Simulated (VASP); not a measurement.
## BiTeBr: how numerical settings change the zone-centre modes

Aim: test the modes of BiTeBr against the numerical settings. The starting structure is a computed structure from the Materials Project.

Calculated with VASP 6.6.1; Kohn-Sham DFT with plane waves and PAW; LDA.

**1. Starting point**

Symmetry: P3m1, No. 156, trigonal system. The conventional cell has a = 4.310 Å, b = 4.310 Å, c = 6.808 Å, α = 90.00°, β = 90.00°, γ = 120.00°. Nearest to Bi lie 3 Te at 3.03 Å and 3 Br at 3.11 Å. Nearest to Te lie 3 Bi at 3.03 Å. Nearest to Br lie 3 Bi at 3.11 Å. Farther neighbours and most contacts between anions are not listed.

Structure file:

```xyz
3
Lattice="4.3096 0.0000 0.0000 -2.1548 3.7322 0.0000 0.0000 0.0000 6.8078" Properties=species:S:1:pos:R:3 pbc="T T T"
Bi    0.0000    0.0000    0.0419
Te    0.0000    2.4882    1.7764
Br    2.1548    1.2441    4.9896
```

**2. Reference modes**

The cell comes from a relaxation at this level, not shown (97.98 Å³).

Contents of INCAR:

```
SYSTEM = BiTeBr
PREC = Accurate
ENCUT = 450
EDIFF = 1E-08
NELM = 100
ISMEAR = 0
SIGMA = 0.03
LREAL = .FALSE.
ALGO = Normal
GGA = CA
NBANDS = 20
LORBIT = 11
LWAVE = .FALSE.
LCHARG = .FALSE.
KPAR = 4
IBRION = 8
LEPSILON = .TRUE.
LPEAD = .TRUE.
ISIF = 2
```

Contents of POSCAR:

```
BiTeBr
1.0
    4.2308418569      0.0000000000      0.0000000000
   -2.1154209285      3.6640165275      0.0000000000
    0.0000000000      0.0000000000      6.3206792684
Bi Te Br
1 1 1
Direct
    0.0000000000      0.0000000000      0.0062632469
    0.3333333333      0.6666666667      0.2809278564
    0.6666666667      0.3333333333      0.7128088967
```

Contents of KPOINTS:

```
Automatic mesh
0
Gamma
8 8 6
0 0 0
```

PAW data sets: Bi_d, Te and Br (LDA family, release 64).

Launch:

```
mpirun -np 4 vasp_std
```

What it wrote:

```text
[banner, memory and clock lines left out]
running    4 mpi-ranks, on    1 nodes
 distrk:  each k-point on    1 cores,    4 groups
 distr:  one band on    1 cores,    1 groups

 POSCAR found type information on POSCAR BiTeBr
 POSCAR found :  3 types and       3 ions
 LDA part: xc-table for (Slater(with rela. corr.)+CA(PZ))
 , standard interpolation
 POSCAR, INCAR and KPOINTS ok, starting setup
 FFT: planning ... GRIDC
 FFT: planning ... GRID_SOFT
 FFT: planning ... GRID
 WAVECAR not read
 entering main loop
       N       E                     dE             d eps       ncg     rms          rms(c)
DAV:   1     0.218903327872E+03    0.21890E+03   -0.11956E+04  2008   0.119E+03
DAV:   2     0.779358570664E+01   -0.21111E+03   -0.20392E+03  2348   0.310E+02
DAV:   3    -0.115319374810E+02   -0.19326E+02   -0.18987E+02  2460   0.104E+02
DAV:   4    -0.121072662155E+02   -0.57533E+00   -0.57459E+00  2316   0.206E+01
DAV:   5    -0.121291322155E+02   -0.21866E-01   -0.21865E-01  2832   0.391E+00    0.593E+00
DAV:   6    -0.118684129587E+02    0.26072E+00   -0.80184E-01  2372   0.515E+00    0.410E+00
DAV:   7    -0.118610007211E+02    0.74122E-02   -0.19146E-01  2372   0.202E+00    0.137E+00
DAV:   8    -0.118579750537E+02    0.30257E-02   -0.16062E-02  2288   0.845E-01    0.465E-01
DAV:   9    -0.118579253186E+02    0.49735E-04   -0.27302E-03  2344   0.329E-01    0.103E-01
DAV:  10    -0.118578964274E+02    0.28891E-04   -0.19467E-04  2712   0.828E-02    0.601E-02
DAV:  11    -0.118579047790E+02   -0.83516E-05   -0.50721E-05  2328   0.348E-02    0.196E-02
DAV:  12    -0.118579039201E+02    0.85893E-06   -0.39755E-06  2512   0.123E-02    0.885E-03
DAV:  13    -0.118579038027E+02    0.11740E-06   -0.12708E-06  2356   0.687E-03    0.175E-03
DAV:  14    -0.118579037994E+02    0.32373E-08   -0.90368E-08  2436   0.200E-03
   1 F= -.11857904E+02 E0= -.11857904E+02  d E =-.951752E-16
 Linear response reoptimize wavefunctions to high precision
DAV:   1    -0.118579038016E+02   -0.21350E-08   -0.64330E-09  2320   0.463E-04
DAV:   2    -0.118579038016E+02   -0.46384E-10   -0.19677E-10  1412   0.115E-04
 Linear response to external field (no local field effect), progress :
  Direction:   1
       N       E                     dE             d eps       ncg     rms          rms(c)
RMM:   1    -0.340954733871E+01   -0.34095E+01   -0.19036E+01  2153   0.728E+00
RMM:   2    -0.397736872106E+01   -0.56782E+00   -0.14304E-01  2357   0.191E+00
RMM:   3    -0.398759766892E+01   -0.10229E-01   -0.62499E-03  2370   0.443E-01
RMM:   4    -0.398779003648E+01   -0.19237E-03   -0.43600E-04  2415   0.121E-01
RMM:   5    -0.398779768334E+01   -0.76469E-05   -0.39797E-05  2533   0.388E-02
RMM:   6    -0.398779786542E+01   -0.18208E-06   -0.63205E-06  2643   0.145E-02
RMM:   7    -0.398779790571E+01   -0.40295E-07    0.44055E-06  2644   0.379E-03
RMM:   8    -0.398779789876E+01    0.69484E-08   -0.36987E-07  2569   0.990E-04
RMM:   9    -0.398779789146E+01    0.73036E-08   -0.28587E-06  2218   0.404E-04
RMM:  10    -0.398779789665E+01   -0.51917E-08    0.18324E-06  1512   0.216E-04
RMM:  11    -0.398779790037E+01   -0.37206E-08   -0.56566E-07   987   0.140E-04
RMM:  12    -0.398779790064E+01   -0.26736E-09    0.96168E-08   715   0.123E-04
 change of polarisation eV/A/(eV/A) component  1 :     7.976    -2.599     1.001
 dielectric tensor                  component  1 :    15.729    -4.800     1.849
 Linear response to external field (no local field effect), progress :
  Direction:   2
       N       E                     dE             d eps       ncg     rms          rms(c)
RMM:   1    -0.309793133837E+01   -0.30979E+01   -0.17030E+01  2130   0.706E+00
RMM:   2    -0.358709901872E+01   -0.48917E+00   -0.14089E-01  2363   0.178E+00
RMM:   3    -0.359349972278E+01   -0.64007E-02   -0.49635E-03  2382   0.411E-01
RMM:   4    -0.359362526355E+01   -0.12554E-03   -0.31740E-04  2398   0.112E-01
RMM:   5    -0.359363192300E+01   -0.66594E-05   -0.34509E-05  2525   0.369E-02
RMM:   6    -0.359363183196E+01    0.91041E-07   -0.48948E-06  2641   0.139E-02
RMM:   7    -0.359363191877E+01   -0.86811E-07    0.61677E-07  2619   0.387E-03
RMM:   8    -0.359363191307E+01    0.56983E-08   -0.35437E-06  2562   0.103E-03
RMM:   9    -0.359363191843E+01   -0.53585E-08   -0.64737E-07  2115   0.421E-04
RMM:  10    -0.359363192038E+01   -0.19509E-08   -0.10396E-06  1475   0.226E-04
RMM:  11    -0.359363192116E+01   -0.78258E-09   -0.16205E-06   989   0.149E-04
RMM:  12    -0.359363192039E+01    0.76904E-09   -0.19047E-06   695   0.130E-04
RMM:  13    -0.359363192038E+01    0.13491E-10   -0.13937E-06   583   0.125E-04
RMM:  14    -0.359363192090E+01   -0.52282E-09   -0.18384E-06   569   0.124E-04
RMM:  15    -0.359363192038E+01    0.52441E-09   -0.11542E-06   560   0.124E-04
 change of polarisation eV/A/(eV/A) component  2 :    -2.598     7.187    -0.832
 dielectric tensor                  component  2 :    -4.798    14.273    -1.537
 Linear response to external field (no local field effect), progress :
  Direction:   3
       N       E                     dE             d eps       ncg     rms          rms(c)
RMM:   1    -0.274900822876E+01   -0.27490E+01   -0.14367E+01  2098   0.699E+00
RMM:   2    -0.323589275701E+01   -0.48688E+00   -0.12372E-01  2391   0.185E+00
RMM:   3    -0.324431988955E+01   -0.84271E-02   -0.56384E-03  2355   0.429E-01
[...]
RMM:  10    -0.354190883285E+00   -0.68201E-06    0.66128E-08  4171   0.634E-04    0.105E-04
RMM:  11    -0.354191276406E+00   -0.39312E-06    0.11125E-08  4190   0.301E-04    0.169E-05
RMM:  12    -0.354191320874E+00   -0.44468E-07    0.15526E-08  4252   0.176E-04    0.128E-05
RMM:  13    -0.354191338004E+00   -0.17130E-07   -0.30835E-09  4069   0.111E-04    0.573E-06
RMM:  14    -0.354191308010E+00    0.29994E-07    0.23418E-08  4202   0.808E-05    0.141E-06
RMM:  15    -0.354191317305E+00   -0.92956E-08   -0.31975E-09  3945   0.672E-05    0.107E-06
 first order change of Fermi-energy  -0.71643E+00
 force on displaced ion       1 direction 3 :   0.000   0.000  -9.300
 Born effective charge ion    1 direction 3 :   0.000   0.000   1.860
 Linear response progress:
  Degree of freedom:   3/  6
       N       E                     dE             d eps       ncg     rms          rms(c)
RMM:   1    -0.470230728396E-01   -0.47023E-01    0.26393E-02 17804   0.894E-01
RMM:   2    -0.465810730931E-01    0.44200E-03   -0.14400E-03 13260   0.221E-01    0.557E-02
RMM:   3    -0.466164466823E-01   -0.35374E-04   -0.24393E-04 15836   0.810E-02    0.406E-02
RMM:   4    -0.466345022765E-01   -0.18056E-04   -0.27626E-05 15648   0.334E-02    0.101E-02
RMM:   5    -0.466401691760E-01   -0.56669E-05   -0.46815E-06 16439   0.112E-02    0.305E-03
RMM:   6    -0.466327952432E-01    0.73739E-05    0.16692E-07 15134   0.338E-03    0.510E-04
RMM:   7    -0.466328698274E-01   -0.74584E-07   -0.79791E-08 15949   0.117E-03    0.286E-04
RMM:   8    -0.466325119606E-01    0.35787E-06    0.14773E-07 15951   0.472E-04    0.645E-05
RMM:   9    -0.466325424308E-01   -0.30470E-07    0.32474E-07 16932   0.159E-04    0.296E-05
RMM:  10    -0.466325399530E-01    0.24778E-08    0.26989E-08 16172   0.613E-05    0.363E-06
 first order change of Fermi-energy  -0.25960E-04
 force on displaced ion       2 direction 1 :  -4.476  -0.001  -0.000
 Born effective charge ion    2 direction 1 :  -2.047  -0.005   0.000
 Linear response progress:
  Degree of freedom:   4/  6
       N       E                     dE             d eps       ncg     rms          rms(c)
RMM:   1    -0.594995108231E-01   -0.59500E-01    0.32133E-02  4522   0.969E-01
RMM:   2    -0.586441036804E-01    0.85541E-03   -0.17745E-03  3587   0.207E-01    0.705E-02
RMM:   3    -0.584476191016E-01    0.19648E-03   -0.27262E-04  3909   0.958E-02    0.567E-02
RMM:   4    -0.583751051943E-01    0.72514E-04   -0.40552E-05  3962   0.360E-02    0.351E-02
RMM:   5    -0.583228310249E-01    0.52274E-04   -0.21756E-05  3743   0.228E-02    0.829E-03
RMM:   6    -0.583241269700E-01   -0.12959E-05   -0.10103E-06  3736   0.666E-03    0.520E-03
RMM:   7    -0.583224796838E-01    0.16473E-05    0.37093E-08  3891   0.274E-03    0.100E-03
RMM:   8    -0.583229186224E-01   -0.43894E-06    0.45220E-07  3758   0.104E-03    0.354E-04
RMM:   9    -0.583227981152E-01    0.12051E-06   -0.93446E-07  3954   0.508E-04    0.185E-04
RMM:  10    -0.583228959076E-01   -0.97792E-07   -0.63531E-07  4269   0.194E-04    0.131E-04
RMM:  11    -0.583229771545E-01   -0.81247E-07   -0.14340E-07  3916   0.102E-04    0.199E-05
RMM:  12    -0.583229567987E-01    0.20356E-07   -0.17661E-07  3912   0.440E-05    0.179E-05
RMM:  13    -0.583229627268E-01   -0.59281E-08   -0.32707E-08  4290   0.255E-05    0.560E-06
 first order change of Fermi-energy   0.12312E+01
 force on displaced ion       2 direction 3 :   0.000  -0.000  -7.500
 Born effective charge ion    2 direction 3 :  -0.000  -0.000   0.258
 Linear response progress:
  Degree of freedom:   5/  6
       N       E                     dE             d eps       ncg     rms          rms(c)
RMM:   1    -0.139964454929E+00   -0.13996E+00    0.10721E-01 17825   0.159E+00
RMM:   2    -0.138908872027E+00    0.10556E-02   -0.18617E-03 13049   0.279E-01    0.469E-02
RMM:   3    -0.139142029965E+00   -0.23316E-03   -0.16078E-04 15078   0.910E-02    0.241E-02
RMM:   4    -0.139379909336E+00   -0.23788E-03   -0.59089E-05 15057   0.418E-02    0.483E-03
RMM:   5    -0.139382277508E+00   -0.23682E-05   -0.47836E-06 16014   0.152E-02    0.248E-03
RMM:   6    -0.139374947573E+00    0.73299E-05   -0.92969E-07 15650   0.550E-03    0.421E-04
RMM:   7    -0.139375712176E+00   -0.76460E-06    0.13074E-07 16645   0.240E-03    0.151E-04
RMM:   8    -0.139375911234E+00   -0.19906E-06    0.17673E-06 15800   0.802E-04    0.330E-05
RMM:   9    -0.139375803232E+00    0.10800E-06    0.12791E-06 15933   0.293E-04    0.257E-05
RMM:  10    -0.139375751678E+00    0.51555E-07   -0.29278E-08 16561   0.115E-04    0.886E-06
RMM:  11    -0.139375784592E+00   -0.32914E-07    0.92562E-08 16734   0.557E-05    0.221E-06
RMM:  12    -0.139375784323E+00    0.26841E-09    0.52390E-08 16366   0.393E-05    0.918E-07
 first order change of Fermi-energy  -0.71213E-04
 force on displaced ion       3 direction 1 :  -1.693  -0.000  -0.000
 Born effective charge ion    3 direction 1 :  -3.009  -0.004  -0.000
 Linear response progress:
  Degree of freedom:   6/  6
       N       E                     dE             d eps       ncg     rms          rms(c)
RMM:   1    -0.156415821937E+00   -0.15642E+00    0.11813E-01  4444   0.162E+00
RMM:   2    -0.155423006752E+00    0.99282E-03   -0.18157E-03  3501   0.296E-01    0.862E-02
RMM:   3    -0.155600087393E+00   -0.17708E-03   -0.29351E-04  3835   0.104E-01    0.547E-02
RMM:   4    -0.155724939739E+00   -0.12485E-03   -0.66736E-05  3688   0.439E-02    0.292E-02
RMM:   5    -0.155794262029E+00   -0.69322E-04   -0.11169E-05  3807   0.200E-02    0.597E-03
RMM:   6    -0.155785547478E+00    0.87146E-05   -0.14422E-06  4019   0.754E-03    0.288E-03
RMM:   7    -0.155774611804E+00    0.10936E-04   -0.42490E-07  3830   0.355E-03    0.406E-04
RMM:   8    -0.155776576911E+00   -0.19651E-05   -0.59673E-07  4056   0.138E-03    0.308E-04
RMM:   9    -0.155776723119E+00   -0.14621E-06    0.17928E-06  3751   0.645E-04    0.825E-05
RMM:  10    -0.155776473206E+00    0.24991E-06    0.13689E-06  4243   0.190E-04    0.309E-05
RMM:  11    -0.155776456711E+00    0.16495E-07   -0.72022E-08  4091   0.775E-05    0.699E-06
RMM:  12    -0.155776451578E+00    0.51333E-08   -0.12182E-07  4356   0.442E-05    0.292E-06
RMM:  13    -0.155776455709E+00   -0.41312E-08    0.15136E-08  4086   0.308E-05    0.154E-06
 first order change of Fermi-energy  -0.51484E+00
 force on displaced ion       3 direction 3 :   0.000   0.000  -2.992
 Born effective charge ion    3 direction 3 :  -0.000   0.000  -2.117
 Born effective charges drift removed
 Linear response finished
```

The job ended after 16 min (4 MPI ranks of AMD EPYC 7R43, shared host; peak memory 3.9 GiB; 63 min of CPU time).

The logs omit lines about the potential files and the build; timing stands in the text.

[end of part 1 of 3]

[Lines on the potential files, build, host, timing and source positions are cut from VASP's logs without a mark.]

[Logs are printed without paths, hosts, clocks, repeated set-up lines and the standing remarks that a program may print on its own settings, such as how far it seeks lower states.]

[Hosts, paths, dates, database ids (printed as entryN), source tags and the programs' standing remarks are cut or masked in the printed files.]
